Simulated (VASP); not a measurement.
# TiBe7O8 (P3m1) in VASP: single point with PBEsol+U

Aim: the single point of TiBe7O8 with PBEsol+U.

Everything below comes from runs of VASP 6.6.1. Logs are shortened: lines on timing, memory, paths and dates and some standing lists are left out, and cuts for length are marked.

**1. The cell of the first run**

Symmetry: P3m1, No. 156, trigonal system. Conventional cell: a = 5.397 Å, b = 5.397 Å, c = 4.378 Å, α = 90.00°, β = 90.00°, γ = 120.00°. Around Ti (site symmetry 3m) lie 4 O at 1.91 to 1.98 Å. Be (site symmetry m) is surrounded by 4 O at 1.56 to 1.67 Å. Be (site symmetry m) has 4 O at 1.56 to 1.65 Å as nearest neighbours. Be (site symmetry 3m) has 4 O at 1.64 to 1.65 Å as nearest neighbours. O (site symmetry 3m) is surrounded by 3 Be at 1.62 Å. O (site symmetry m) is surrounded by 4 Be at 1.64 to 1.65 Å. O (site symmetry m) has 3 Be at 1.56 Å as nearest neighbours. O (site symmetry 3m) is surrounded by 4 Be at 1.65 to 1.67 Å.

**2. Single point, PBEsol+U, collinear spin, typed start (atoms relaxed once at fixed cell from the high-spin start)**

File INCAR:

```
ALGO = Fast ; EDIFF = 1E-6
ENCUT = 520 ; GGA = PS
ISIF = 2 ; ISMEAR = 0
ISPIN = 2 ; LASPH = T
LCHARG = F ; LDAU = T
LDAUJ = 0 0 0 ; LDAUL = 2 -1 -1
LDAUPRINT = 1 ; LDAUTYPE = 2
LDAUU = 3 0 0 ; LMAXMIX = 4
LORBIT = 11 ; LREAL = Auto
LWAVE = F ; MAGMOM = 2 0 0 0 0 0 0 0 0 0 0 0 0 0 0 0
NBANDS = 55 ; NELM = 150
PREC = Accurate ; SIGMA = 0.05
```

File KPOINTS:

```
k-points
0
Gamma
  4 4 4
```

File POSCAR:

```
TiBe7O8
1.0
    5.3966031623      0.0000000000      0.0000000000
   -2.6983015811      4.6735954327      0.0000000000
    0.0000000000      0.0000000000      4.3776000000
Ti Be O
1 7 8
Direct
    0.1666666667      0.3333333333      0.0250078772
    0.1708964507      0.8354482253     -0.0090590141
    0.6645517747      0.3291035493     -0.0090590141
    0.6645517747      0.8354482253     -0.0090590141
    0.3397240829      0.1602759171      0.5051566331
    0.3397240829      0.6794481658      0.5051566331
    0.8205518342      0.1602759171      0.5051566331
    0.8333333333      0.6666666667      0.4914454792
    0.1666666667      0.3333333333      0.4762251074
    0.1636412869      0.8318206435      0.3646772222
    0.6681793565      0.3363587131      0.3646772222
    0.6681793565      0.8318206435      0.3646772222
    0.3565142533      0.1434857467      0.8607297056
    0.3565142533      0.7130285066      0.8607297056
    0.7869714934      0.1434857467      0.8607297056
    0.8333333333      0.6666666667      0.8676078961
```

Potentials or basis: VASP PAW PBE potentials, release 64 (Ti_sv, Be, O).

Run with:

```
$ cat potpaw_PBE.64/Ti_sv/POTCAR potpaw_PBE.64/Be/POTCAR potpaw_PBE.64/O/POTCAR > POTCAR
$ mpirun -np 1 vasp_std > vasp.out
```

OUTCAR:

```text
EDIFF = 1E-6
   ENCUT = 520
   GGA = PS
   ISIF = 2
   ISMEAR = 0
   ISPIN = 2
   LASPH = T
   LORBIT = 11
   LREAL = Auto
   NELM = 150
   PREC = Accurate

 ion  position               nearest neighbor table
   1  0.167  0.333  0.025-  13 1.91  14 1.91  15 1.91   9 1.98   9 2.40   5 2.65   6 2.65   7 2.65

   2  0.171  0.835  0.991-  14 1.56  13 1.56  10 1.64  16 1.67
   3  0.665  0.329  0.991-  15 1.56  13 1.56  11 1.64  16 1.67
   4  0.665  0.835  0.991-  15 1.56  14 1.56  12 1.64  16 1.67
   5  0.340  0.160  0.505-  13 1.56   9 1.62  10 1.65  11 1.65   1 2.65
   6  0.340  0.679  0.505-  14 1.56   9 1.62  12 1.65  10 1.65   1 2.65
   7  0.821  0.160  0.505-  15 1.56   9 1.62  12 1.65  11 1.65   1 2.65
   8  0.833  0.667  0.491-  12 1.64  11 1.64  10 1.64  16 1.65
   9  0.167  0.333  0.476-   5 1.62   6 1.62   7 1.62   1 1.98   1 2.40
  10  0.164  0.832  0.365-   2 1.64   8 1.64   5 1.65   6 1.65
  11  0.668  0.336  0.365-   3 1.64   8 1.64   5 1.65   7 1.65
  12  0.668  0.832  0.365-   4 1.64   8 1.64   7 1.65   6 1.65
  13  0.357  0.143  0.861-   2 1.56   3 1.56   5 1.56   1 1.91
  14  0.357  0.713  0.861-   2 1.56   4 1.56   6 1.56   1 1.91
  15  0.787  0.143  0.861-   3 1.56   4 1.56   7 1.56   1 1.91
  16  0.833  0.667  0.868-   8 1.65   4 1.67   3 1.67   2 1.67

  LATTYP: Found a hexagonal cell.
 ALAT       =     5.3966031623
 C/A-ratio  =     0.8111769327

  Lattice vectors:

 A1 = (   5.3966031623,   0.0000000000,   0.0000000000)
 A2 = (  -2.6983015811,   4.6735954327,   0.0000000000)
 A3 = (   0.0000000000,   0.0000000000,   4.3776000000)

Analysis of symmetry for initial positions (statically):
=====================================================================
 Subroutine PRICEL returns:
 Original cell was already a primitive cell.

 Routine SETGRP: Setting up the symmetry group for a
 hexagonal supercell.

 Subroutine GETGRP returns: Found  6 space group operations
 (whereof  2 operations were pure point group operations)
 out of a pool of 24 trial point group operations.

The static configuration has the point symmetry C_1h.
 The point group associated with its full space group is C_3v.

Analysis of symmetry for dynamics (positions and initial velocities):
=====================================================================
 Subroutine PRICEL returns:
 Original cell was already a primitive cell.

 Routine SETGRP: Setting up the symmetry group for a
 hexagonal supercell.

 Subroutine GETGRP returns: Found  6 space group operations
 (whereof  2 operations were pure point group operations)
 out of a pool of 24 trial point group operations.

The dynamic configuration has the point symmetry C_1h.
 The point group associated with its full space group is C_3v.

[... 212 lines left out ...]
  free energy    TOTEN  =      -115.93073978 eV

  energy without entropy =     -115.93073978  energy(sigma->0) =     -115.93073978

 E-fermi :   9.9046     XC(G=0): -11.9289

 val. band max:        9.5814063339   @ k =   0.5000   0.0000   0.5000
 cond. band min:      11.0744485675   @ k =   0.0000   0.0000   0.0000
 fundamental gap:      1.4930422336
 Fermi energy:         9.9046185490

 spin component 1

 k-point     1 :       0.0000    0.0000    0.0000
  band No.  band energies     occupation
      1     -47.3265      1.00000
      2     -24.0353      1.00000
      3     -24.0353      1.00000
      4     -23.9855      1.00000
      5     -14.2953      1.00000
      6     -12.5320      1.00000
[... 665 lines left out ...]
     48      16.1463      0.00000
     49      16.7141      0.00000
 Fermi energy:         9.9046185490

 spin component 2

 k-point     1 :       0.0000    0.0000    0.0000
  band No.  band energies     occupation
      1     -45.8511      1.00000
      2     -22.6070      1.00000
      3     -22.5572      1.00000
      4     -22.5572      1.00000
      5     -14.2586      1.00000
      6     -12.5037      1.00000
[... 665 lines left out ...]
     48      16.5062      0.00000
     49      17.0955      0.00000
 [bands above 49 left out]

------------------------ aborting loop because EDIFF is reached ----------------------------------------

  FORCE on cell =-STRESS in cart. coord.  units (eV):
  Direction    XX          YY          ZZ          XY          YZ          ZX
  --------------------------------------------------------------------------------------
  -------------------------------------------------------------------------------------
  Total       19.9055476     19.9055476     17.3350737      0.0000000     -0.0000000      0.0000000
  in kB      288.8531030    288.8531030    251.5524781      0.0000000     -0.0000000      0.0000000
  external PRESSURE =     276.4195614 kB  Pullay stress =       0.0000000 kB

 VOLUME and BASIS-vectors are now :
 -----------------------------------------------------------------------------
  energy-cutoff  :      520.00
  volume of cell :      110.41
      direct lattice vectors                 reciprocal lattice vectors
     5.396603162  0.000000000  0.000000000     0.185301748  0.106984014  0.000000000
    -2.698301581  4.673595433  0.000000000     0.000000000  0.213968028  0.000000000
     0.000000000  0.000000000  4.377600000     0.000000000  0.000000000  0.228435673

 POSITION                                       TOTAL-FORCE (eV/Angst)
 -----------------------------------------------------------------------------------
      0.00000      1.55787      0.10947        -0.000000     -0.000000      0.132814
     -1.33203      3.90455      4.33794        -0.035940     -0.020750      0.036701
      2.69830      1.53810      4.33794         0.000000      0.041500      0.036701
      1.33203      3.90455      4.33794         0.035940     -0.020750      0.036701
      1.40088      0.74906      2.21137         0.001451     -0.000838     -0.044615
      0.00000      3.17547      2.21137         0.000000      0.001676     -0.044615
[... 8 lines left out ...]
      3.85981      0.67059      3.76793        -0.152384     -0.087979     -0.091301
      2.69830      3.11573      3.79804        -0.000000      0.000000     -0.010981
 -----------------------------------------------------------------------------------
    total drift:                                0.000002     -0.000002      0.013196

  FREE ENERGIE OF THE ION-ELECTRON SYSTEM (eV)
  ---------------------------------------------------
  free  energy   TOTEN  =      -115.9307397778 eV

  energy  without entropy=     -115.9307397778  energy(sigma->0) =     -115.93073978

 total charge

# of ion       s       p       d       tot
------------------------------------------
    1        2.196   6.191   2.354  10.740
    2        0.480   0.969   0.000   1.449
    3        0.480   0.969   0.000   1.449
    4        0.480   0.969   0.000   1.449
    5        0.460   0.910   0.000   1.370
    6        0.460   0.910   0.000   1.370
[... 8 lines left out ...]
   15        1.553   3.728   0.000   5.282
   16        1.537   3.632   0.000   5.169
--------------------------------------------------
tot         17.817  42.110   2.354  62.282

 magnetization (x)

# of ion       s       p       d       tot
------------------------------------------
    1        0.011   0.011   1.596   1.618
    2        0.001   0.006   0.000   0.007
    3        0.001   0.006   0.000   0.007
    4        0.001   0.006   0.000   0.007
    5        0.002   0.007   0.000   0.009
    6        0.002   0.007   0.000   0.009
[... 8 lines left out ...]
   15       -0.000   0.009   0.000   0.008
   16        0.000   0.001   0.000   0.002
--------------------------------------------------
tot          0.022   0.097   1.596   1.716
```

OSZICAR:

```text
N       E                     dE             d eps       ncg     rms          rms(c)
DAV:   1     0.642724113155E+03    0.64272E+03   -0.37648E+04  2860   0.141E+03
DAV:   2    -0.475326168877E+02   -0.69026E+03   -0.65292E+03  3036   0.392E+02
DAV:   3    -0.122703922683E+03   -0.75171E+02   -0.73611E+02  3715   0.139E+02
[... 13 lines left out ...]
RMM:  17    -0.115930730882E+03   -0.12556E-04   -0.10883E-04  5172   0.335E-02    0.484E-03
RMM:  18    -0.115930735876E+03   -0.49938E-05   -0.41867E-05  4831   0.193E-02    0.278E-03
RMM:  19    -0.115930738053E+03   -0.21773E-05   -0.18921E-05  4268   0.125E-02    0.188E-03
RMM:  20    -0.115930739055E+03   -0.10017E-05   -0.10193E-05  3791   0.898E-03    0.132E-03
RMM:  21    -0.115930739778E+03   -0.72290E-06   -0.72886E-06  3638   0.789E-03
   1 F= -.11593074E+03 E0= -.11593074E+03  d E =-.514615E-21  mag=     2.0000
```

It took 3.8 min on 1 thread of Intel Xeon 6975P-C (Granite Rapids), shared host; peak memory 0.33 GiB.

What came out:

* Free energy: -115.9307 eV
* Pressure: 27.6 GPa
* Largest force: 0.198 eV/Å
* Band gap on the k mesh: 1.49 eV, indirect (least direct gap 1.81 eV)
* Net moment: 2.00 μB per cell
* Site moments: Ti +1.62; Be +0.01, +0.00; O +0.01, +0.00 μB
* Valence electrons inside the program's atomic spheres: Ti 10.74; Be 1.45, 1.37, 1.30; O 5.21, 5.19, 5.28, 5.17

Forces in eV/Å, atoms in the order of the input:
```
Ti   0.000  0.000  0.133
Be  -0.036 -0.021  0.037
Be   0.000  0.042  0.037
Be   0.036 -0.021  0.037
Be   0.001 -0.001 -0.045
Be   0.000  0.002 -0.045
Be  -0.001 -0.001 -0.045
Be   0.000  0.000 -0.019
O    0.000  0.000  0.175
O    0.007  0.004  0.006
O    0.000 -0.009  0.006
O   -0.007  0.004  0.006
O    0.152 -0.088 -0.091
O    0.000  0.176 -0.091
O   -0.152 -0.088 -0.091
O    0.000  0.000 -0.011
```

Eigenvalues of the final occupation matrices:
```csv
site,spin,trace,eigenvalues
site 1 d,1,2.00,0.11 0.13 0.13 0.81 0.81
site 1 d,2,0.39,0.03 0.03 0.10 0.12 0.12
```

Caveat: the PAW data sets were made with another functional, which shifts forces and pressure a little.
